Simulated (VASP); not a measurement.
# Ca (Fm-3m) in VASP: single point with r2SCAN0

Aim: the single point of Ca with r2SCAN0.

All numbers are computed with VASP 6.6.1; they aren't measurements. Logs are shortened: lines on timing, memory, paths and dates and some standing lists are left out, and cuts for length are marked.

**1. The cell of the first run**

The structure is cubic, space group Fm-3m (No. 225). Conventional cell: a = 5.568 Å, b = 5.568 Å, c = 5.568 Å, α = 90.00°, β = 90.00°, γ = 90.00°. Ca (site symmetry m-3m) has 12 Ca at 3.94 Å within 5.2 Å.

**2. Single point, r2SCAN0**

Input file POSCAR:

```
Ca
1.0
    0.0000000000      2.7839375323      2.7839375323
    2.7839375323      0.0000000000      2.7839375323
    2.7839375323      2.7839375323      0.0000000000
Ca
1
Direct
    0.0000000000      0.0000000000      0.0000000000
```

Input file INCAR.step1:

```
SYSTEM = Ca
  PREC = Accurate
  ENCUT = 520
  EDIFF = 1E-5
  ISMEAR = -1
  SIGMA = 0.05
  LREAL = .False.
  LASPH = .True.
  NELM = 100
  ALGO = Normal
  ISIF = 2
  LWAVE = .True.
  LCHARG = .False.
  NBANDS = 11
  GGA = PE
  LUSENCCL = .False.
```

Input file INCAR.step2:

```
SYSTEM = Ca
  PREC = Accurate
  ENCUT = 520
  EDIFF = 1E-6
  ISMEAR = -1
  SIGMA = 0.05
  LREAL = .False.
  LASPH = .True.
  NELM = 100
  ALGO = Normal
  ISIF = 2
  LWAVE = .False.
  LCHARG = .False.
  METAGGA = R2SCAN
  LHFCALC = .True.
  AEXX = 0.25
  LMIXTAU = .True.
  PRECFOCK = Normal
  NBANDS = 11
  ISTART = 1
  LUSENCCL = .False.
```

Input file KPOINTS:

```
Automatic mesh
0
Gamma
  7 7 7
  0 0 0
```

Potentials or basis: VASP PAW PBE potentials, release 64 (Ca_sv).

Started as:

```sh
cat potpaw_PBE.64/Ca_sv/POTCAR > POTCAR
cp INCAR.step1 INCAR
mpirun -np 1 vasp_std > vasp.out
cp INCAR.step2 INCAR
mpirun -np 1 vasp_std > vasp.out
```

OUTCAR:

```text
SYSTEM = Ca
   PREC = Accurate
   ENCUT = 520
   EDIFF = 1E-6
   ISMEAR = -1
   LREAL = .False.
   LASPH = .True.
   NELM = 100
   ISIF = 2
   METAGGA = R2SCAN
   LHFCALC = .True.
   AEXX = 0.25
   PRECFOCK = Normal
   ISTART = 1

 ion  position               nearest neighbor table
   1  0.000  0.000  0.000-

  LATTYP: Found a face centered cubic cell.
 ALAT       =     5.5678750646

  Lattice vectors:

 A1 = (   0.0000000000,   2.7839375323,   2.7839375323)
 A2 = (   2.7839375323,   0.0000000000,   2.7839375323)
 A3 = (   2.7839375323,   2.7839375323,   0.0000000000)

Analysis of symmetry for initial positions (statically):
=====================================================================
 Subroutine PRICEL returns:
 Original cell was already a primitive cell.

 Routine SETGRP: Setting up the symmetry group for a
 face centered cubic supercell.

 Subroutine GETGRP returns: Found 48 space group operations
 (whereof 48 operations were pure point group operations)
 out of a pool of 48 trial point group operations.

The static configuration has the point symmetry O_h .

Analysis of symmetry for dynamics (positions and initial velocities):
=====================================================================
 Subroutine PRICEL returns:
 Original cell was already a primitive cell.

 Routine SETGRP: Setting up the symmetry group for a
 face centered cubic supercell.

 Subroutine GETGRP returns: Found 48 space group operations
 (whereof 48 operations were pure point group operations)
 out of a pool of 48 trial point group operations.

The dynamic configuration has the point symmetry O_h .

 Subroutine INISYM returns: Found 48 space group operations
 (whereof 48 operations are pure point group operations),
 and found     1 'primitive' translations

----------------------------------------------------------------------------------------

                                     Primitive cell

  volume of cell :      43.1527

  direct lattice vectors                    reciprocal lattice vectors
     0.000000000  2.783937532  2.783937532    -0.179601731  0.179601731  0.179601731
     2.783937532  0.000000000  2.783937532     0.179601731 -0.179601731  0.179601731
     2.783937532  2.783937532  0.000000000     0.179601731  0.179601731 -0.179601731

  length of vectors
     3.937082215  3.937082215  3.937082215     0.311079323  0.311079323  0.311079323

  position of ions in fractional coordinates (direct lattice)
     0.000000000  0.000000000  0.000000000

  ion indices of the primitive-cell ions
   primitive index   ion index
                 1           1

----------------------------------------------------------------------------------------

 KPOINTS: Automatic mesh

Automatic generation of k-mesh.
 Grid dimensions read from file:
 generate k-points for:    7    7    7

 Generating k-lattice:

  Cartesian coordinates                     Fractional coordinates (reciprocal lattice)
    -0.025657390  0.025657390  0.025657390     0.142857143  0.000000000  0.000000000
     0.025657390 -0.025657390  0.025657390     0.000000000  0.142857143  0.000000000
     0.025657390  0.025657390 -0.025657390     0.000000000  0.000000000  0.142857143

  Length of vectors
     0.044439903  0.044439903  0.044439903

  Shift w.r.t. Gamma in fractional coordinates (k-lattice)
     0.000000000  0.000000000  0.000000000

 Subroutine IBZKPT returns following result:
 ===========================================

 Found     20 irreducible k-points:

 Following reciprocal coordinates:
            Coordinates               Weight
  0.000000  0.000000  0.000000      1.000000
  0.142857  0.000000  0.000000      8.000000
  0.285714  0.000000  0.000000      8.000000
  0.428571  0.000000  0.000000      8.000000
  0.142857  0.142857  0.000000      6.000000
  0.285714  0.142857  0.000000     24.000000
[... 12 lines left out ...]
 -0.428571  0.428571  0.142857     24.000000
 -0.285714  0.428571  0.142857     24.000000
   k-points           NKPTS =     20   k-points in BZ     NKDIM =    343   number of bands    NBANDS=     11
   number of dos      NEDOS =    301   number of ions     NIONS =      1
   total plane-waves  NPLWV =  27000
   dimension x,y,z NGX =    30 NGY =   30 NGZ =   30
   dimension x,y,z NGXF=    60 NGYF=   60 NGZF=   60
   ions per type =               1
   NGX,Y,Z   is equivalent  to a cutoff of  12.67, 12.67, 12.67 a.u.
   NGXF,Y,Z  is equivalent  to a cutoff of  25.34, 25.34, 25.34 a.u.
 SYSTEM =  Ca
   PREC   = accura    normal or accurate (medium, high low for compatibility)
   ISTART =      1    job   : 0-new  1-cont  2-samecut
   ICHARG =      0    charge: 1-file 2-atom 10-const
   ISPIN  =      1    spin polarized calculation?
   LNONCOLLINEAR =      F non collinear calculations
   LSORBIT =      F    spin-orbit coupling
   LASPH  =      T    aspherical Exc in radial PAW
   ENCUT  =  520.0 eV  38.22 Ry    6.18 a.u.   7.32  7.32  7.32*2*pi/ulx,y,z
   NELM   =    100;   NELMIN=  2; NELMDL=  0     # of ELM steps
   EDIFF  = 0.1E-05   stopping-criterion for ELM
   LREAL  =      F    real-space projection
   EDIFFG = 0.1E-04   stopping-criterion for IOM
   NSW    =      0    number of steps for IOM
   IBRION =     -1    ionic relax: 0-MD 1-quasi-New 2-CG
   NFREE  =      0    steps in history (QN), initial steepest desc. (CG)
   ISIF   =      2    stress and relaxation
   ISYM   =      3    0-nonsym 1-usesym 2-fastsym
   POTIM  = 0.5000    time-step for ionic-motion
   TEBEG  =    0.0;   TEEND  =   0.0 temperature during run
   PSTRESS=    0.0 pullay stress
   NELECT =      10.0000    total number of electrons
   NUPDOWN=      -1.0000    fix difference up-down
   EMIN   =  10.00;   EMAX   =-10.00  energy-range for DOS
   EFERMI =   0.00;   METHOD = LEGACY
   ISMEAR =    -1;   SIGMA  =   0.05  broadening in eV -4-tet -1-fermi 0-gaus
   EFERMI_NEDOS =   21; number of points for ismear=-14 and -15
   IALGO  =     38    algorithm
   IMIX   =      1    mixing-type and parameters
     AMIX     =   0.40;   BMIX     =  1.00
     AMIX_MAG =   1.60;   BMIX_MAG =  1.00
  volume/ion in A,a.u.               =      43.15       291.21
  Fermi-wavevector in a.u.,A,eV,Ry     =   1.005554  1.900221 13.757376  1.011139
  Thomas-Fermi vector in A             =   2.138241
   LORBIT       =      0    0 simple, 1 ext, 2 COOP (PROOUT), +10 PAW based schemes
   METAGGA = R2SCAN    functional components
   LHFCALC =     T    Hartree Fock is set to
   PRECFOCK=normal    Normal, Fast or Accurate (Low or Medium for compatibility)
   ENCUT4O =  -1.0   cutoff for four orbital integrals eV
   NKREDX  =     1    reduce k-point grid by
   NKREDY  =     1    reduce k-point grid by
   NKREDZ  =     1    reduce k-point grid by
   AEXX    =    0.2500 exact exchange contribution
   HFSCREEN=    0.0000 screening length (either q_TF or 0.3 A-1)
   HFSCREENC=   0.0000 screening length for correlation (either q_TF or 0.3 A-1)
   ENCUTFOCK=  -1.0 apply spherical cutoff to Coloumb kernel
   IVDW    =     0    specifies the selected vdW correction
   LEPSILON=     F    determine dielectric tensor
   LRPA    =     F    only Hartree local field effects (RPA)
 non-spin polarized calculation
  energy-cutoff  :      520.00
  volume of cell :       43.15
 maximum number of plane-waves:      1211
 NGX is ok and might be reduce to    30
  NGX = 24; NGY = 24; NGZ = 24

 number of electron       9.9999998 magnetization

 Free energy of the ion-electron system (eV)
  ---------------------------------------------------
  ext. energy  EPLUGINS =         0.00000000
  ---------------------------------------------------
  free energy    TOTEN  =        -5.69565174 eV

  energy without entropy =       -5.69558299  energy(sigma->0) =       -5.69561737

 E-fermi :   2.0009     XC(G=0):  -6.3547

 val. band max:        1.6079544092   @ k =  -0.4286   0.4286   0.0000
 cond. band min:       2.3836458857   @ k =   0.4286   0.0000   0.0000
 fundamental gap:      0.7756914766
 Fermi energy:         2.0009058412

 k-point     1 :       0.0000    0.0000    0.0000
  band No.  band energies     occupation
      1     -45.3420      2.00000
      2     -24.1750      2.00000
      3     -24.1750      2.00000
      4     -24.1749      2.00000
      5      -3.4537      2.00000
      6       5.7628      0.00000
      7       5.7628      0.00000
      8       5.7628      0.00000
      9       7.0136      0.00000
     10       7.0136      0.00000
     11      12.1535      0.00000

 k-point     2 :       0.1429    0.0000    0.0000
  band No.  band energies     occupation
      1     -45.3396      2.00000
      2     -24.2022      2.00000
      3     -24.1785      2.00000
      4     -24.1784      2.00000
      5      -3.0442      2.00000
      6       5.2688      0.00000
      7       5.8815      0.00000
      8       5.8815      0.00000
      9       6.9003      0.00000
     10       6.9003      0.00000
     11      12.3145      0.00000

 k-point     3 :       0.2857    0.0000    0.0000
  band No.  band energies     occupation
      1     -45.3340      2.00000
      2     -24.2625      2.00000
      3     -24.1865      2.00000
      4     -24.1864      2.00000
      5      -1.8749      2.00000
      6       4.1071      0.00000
      7       5.8385      0.00000
      8       5.8385      0.00000
      9       7.1264      0.00000
     10       7.1264      0.00000
     11      10.2423      0.00000

 k-point     4 :       0.4286    0.0000    0.0000
  band No.  band energies     occupation
      1     -45.3295      2.00000
      2     -24.3095      2.00000
      3     -24.1930      2.00000
      4     -24.1930      2.00000
      5      -0.1155      2.00000
      6       2.3836      0.00095
      7       5.6134      0.00000
      8       5.6134      0.00000
      9       7.7174      0.00000
     10       7.7174      0.00000
     11       8.9771      0.00000

 k-point     5 :       0.1429    0.1429    0.0000
  band No.  band energies     occupation
      1     -45.3387      2.00000
      2     -24.2017      2.00000
      3     -24.1843      2.00000
      4     -24.1843      2.00000
      5      -2.9096      2.00000
      6       5.2109      0.00000
      7       5.9423      0.00000
      8       5.9423      0.00000
      9       6.4323      0.00000
     10       7.1514      0.00000
     11      12.8795      0.00000
[... 155 lines left out ...]
 k-point    17 :       0.4286    0.2857    0.1429
  band No.  band energies     occupation
      1     -45.3301      2.00000
      2     -24.2706      2.00000
      3     -24.2183      2.00000
      4     -24.1981      2.00000
      5      -0.8961      2.00000
      6       4.0144      0.00000
      7       4.7880      0.00000
      8       6.2960      0.00000
      9       6.7423      0.00000
     10       7.8399      0.00000
     11      10.1096      0.00000

 k-point    18 :      -0.4286    0.2857    0.1429
  band No.  band energies     occupation
      1     -45.3268      2.00000
      2     -24.2880      2.00000
      3     -24.2354      2.00000
      4     -24.2070      2.00000
      5       0.7735      2.00000
      6       2.9342      0.00000
      7       4.3485      0.00000
      8       6.0777      0.00000
      9       7.4101      0.00000
     10       8.1060      0.00000
     11       8.7289      0.00000

 k-point    19 :      -0.4286    0.4286    0.1429
  band No.  band energies     occupation
      1     -45.3254      2.00000
      2     -24.2883      2.00000
      3     -24.2373      2.00000
      4     -24.2221      2.00000
      5       1.1726      2.00000
      6       3.5443      0.00000
      7       3.6033      0.00000
      8       6.4417      0.00000
      9       7.6777      0.00000
     10       8.1873      0.00000
     11       8.8470      0.00000

 k-point    20 :      -0.2857    0.4286    0.1429
  band No.  band energies     occupation
      1     -45.3251      2.00000
      2     -24.2703      2.00000
      3     -24.2627      2.00000
      4     -24.2198      2.00000
      5       2.3956      0.00075
      6       3.2529      0.00000
      7       3.2677      0.00000
      8       5.9365      0.00000
      9       7.7960      0.00000
     10       7.9991      0.00000
     11       8.8430      0.00000

------------------------ aborting loop because EDIFF is reached ----------------------------------------

  FORCE on cell =-STRESS in cart. coord.  units (eV):
  Direction    XX          YY          ZZ          XY          YZ          ZX
  --------------------------------------------------------------------------------------
  -------------------------------------------------------------------------------------
  Total        0.1358134      0.1358134      0.1358134      0.0000000     -0.0000000      0.0000000
  in kB        5.0424874      5.0424874      5.0424874      0.0000000     -0.0000000      0.0000000
  external PRESSURE =       5.0424874 kB  Pullay stress =       0.0000000 kB

 VOLUME and BASIS-vectors are now :
 -----------------------------------------------------------------------------
  energy-cutoff  :      520.00
  volume of cell :       43.15
      direct lattice vectors                 reciprocal lattice vectors
     0.000000000  2.783937532  2.783937532    -0.179601731  0.179601731  0.179601731
     2.783937532  0.000000000  2.783937532     0.179601731 -0.179601731  0.179601731
     2.783937532  2.783937532  0.000000000     0.179601731  0.179601731 -0.179601731

 POSITION                                       TOTAL-FORCE (eV/Angst)
 -----------------------------------------------------------------------------------
      0.00000      0.00000      0.00000         0.000000      0.000000      0.000000
 -----------------------------------------------------------------------------------
    total drift:                                0.000000     -0.000000      0.000000

  FREE ENERGIE OF THE ION-ELECTRON SYSTEM (eV)
  ---------------------------------------------------
  free  energy   TOTEN  =        -5.6956517425 eV

  energy  without entropy=       -5.6955829891  energy(sigma->0) =       -5.69561737
```

Run time: 6.9 min. Hardware: 1 × NVIDIA H100 80GB with 1 thread of AMD EPYC 7R13 (Zen 3), shared host; peak memory 1.2 GiB.

What came out:

| Item | Value |
| --- | --- |
| Free energy | -5.6957 eV |
| Pressure | 0.5 GPa |
| Band gap on the k mesh | zero (bands 5 and 6 overlap by 0.82 eV) |

Caveat: the PAW data sets were made with another functional, which shifts forces and pressure a little.
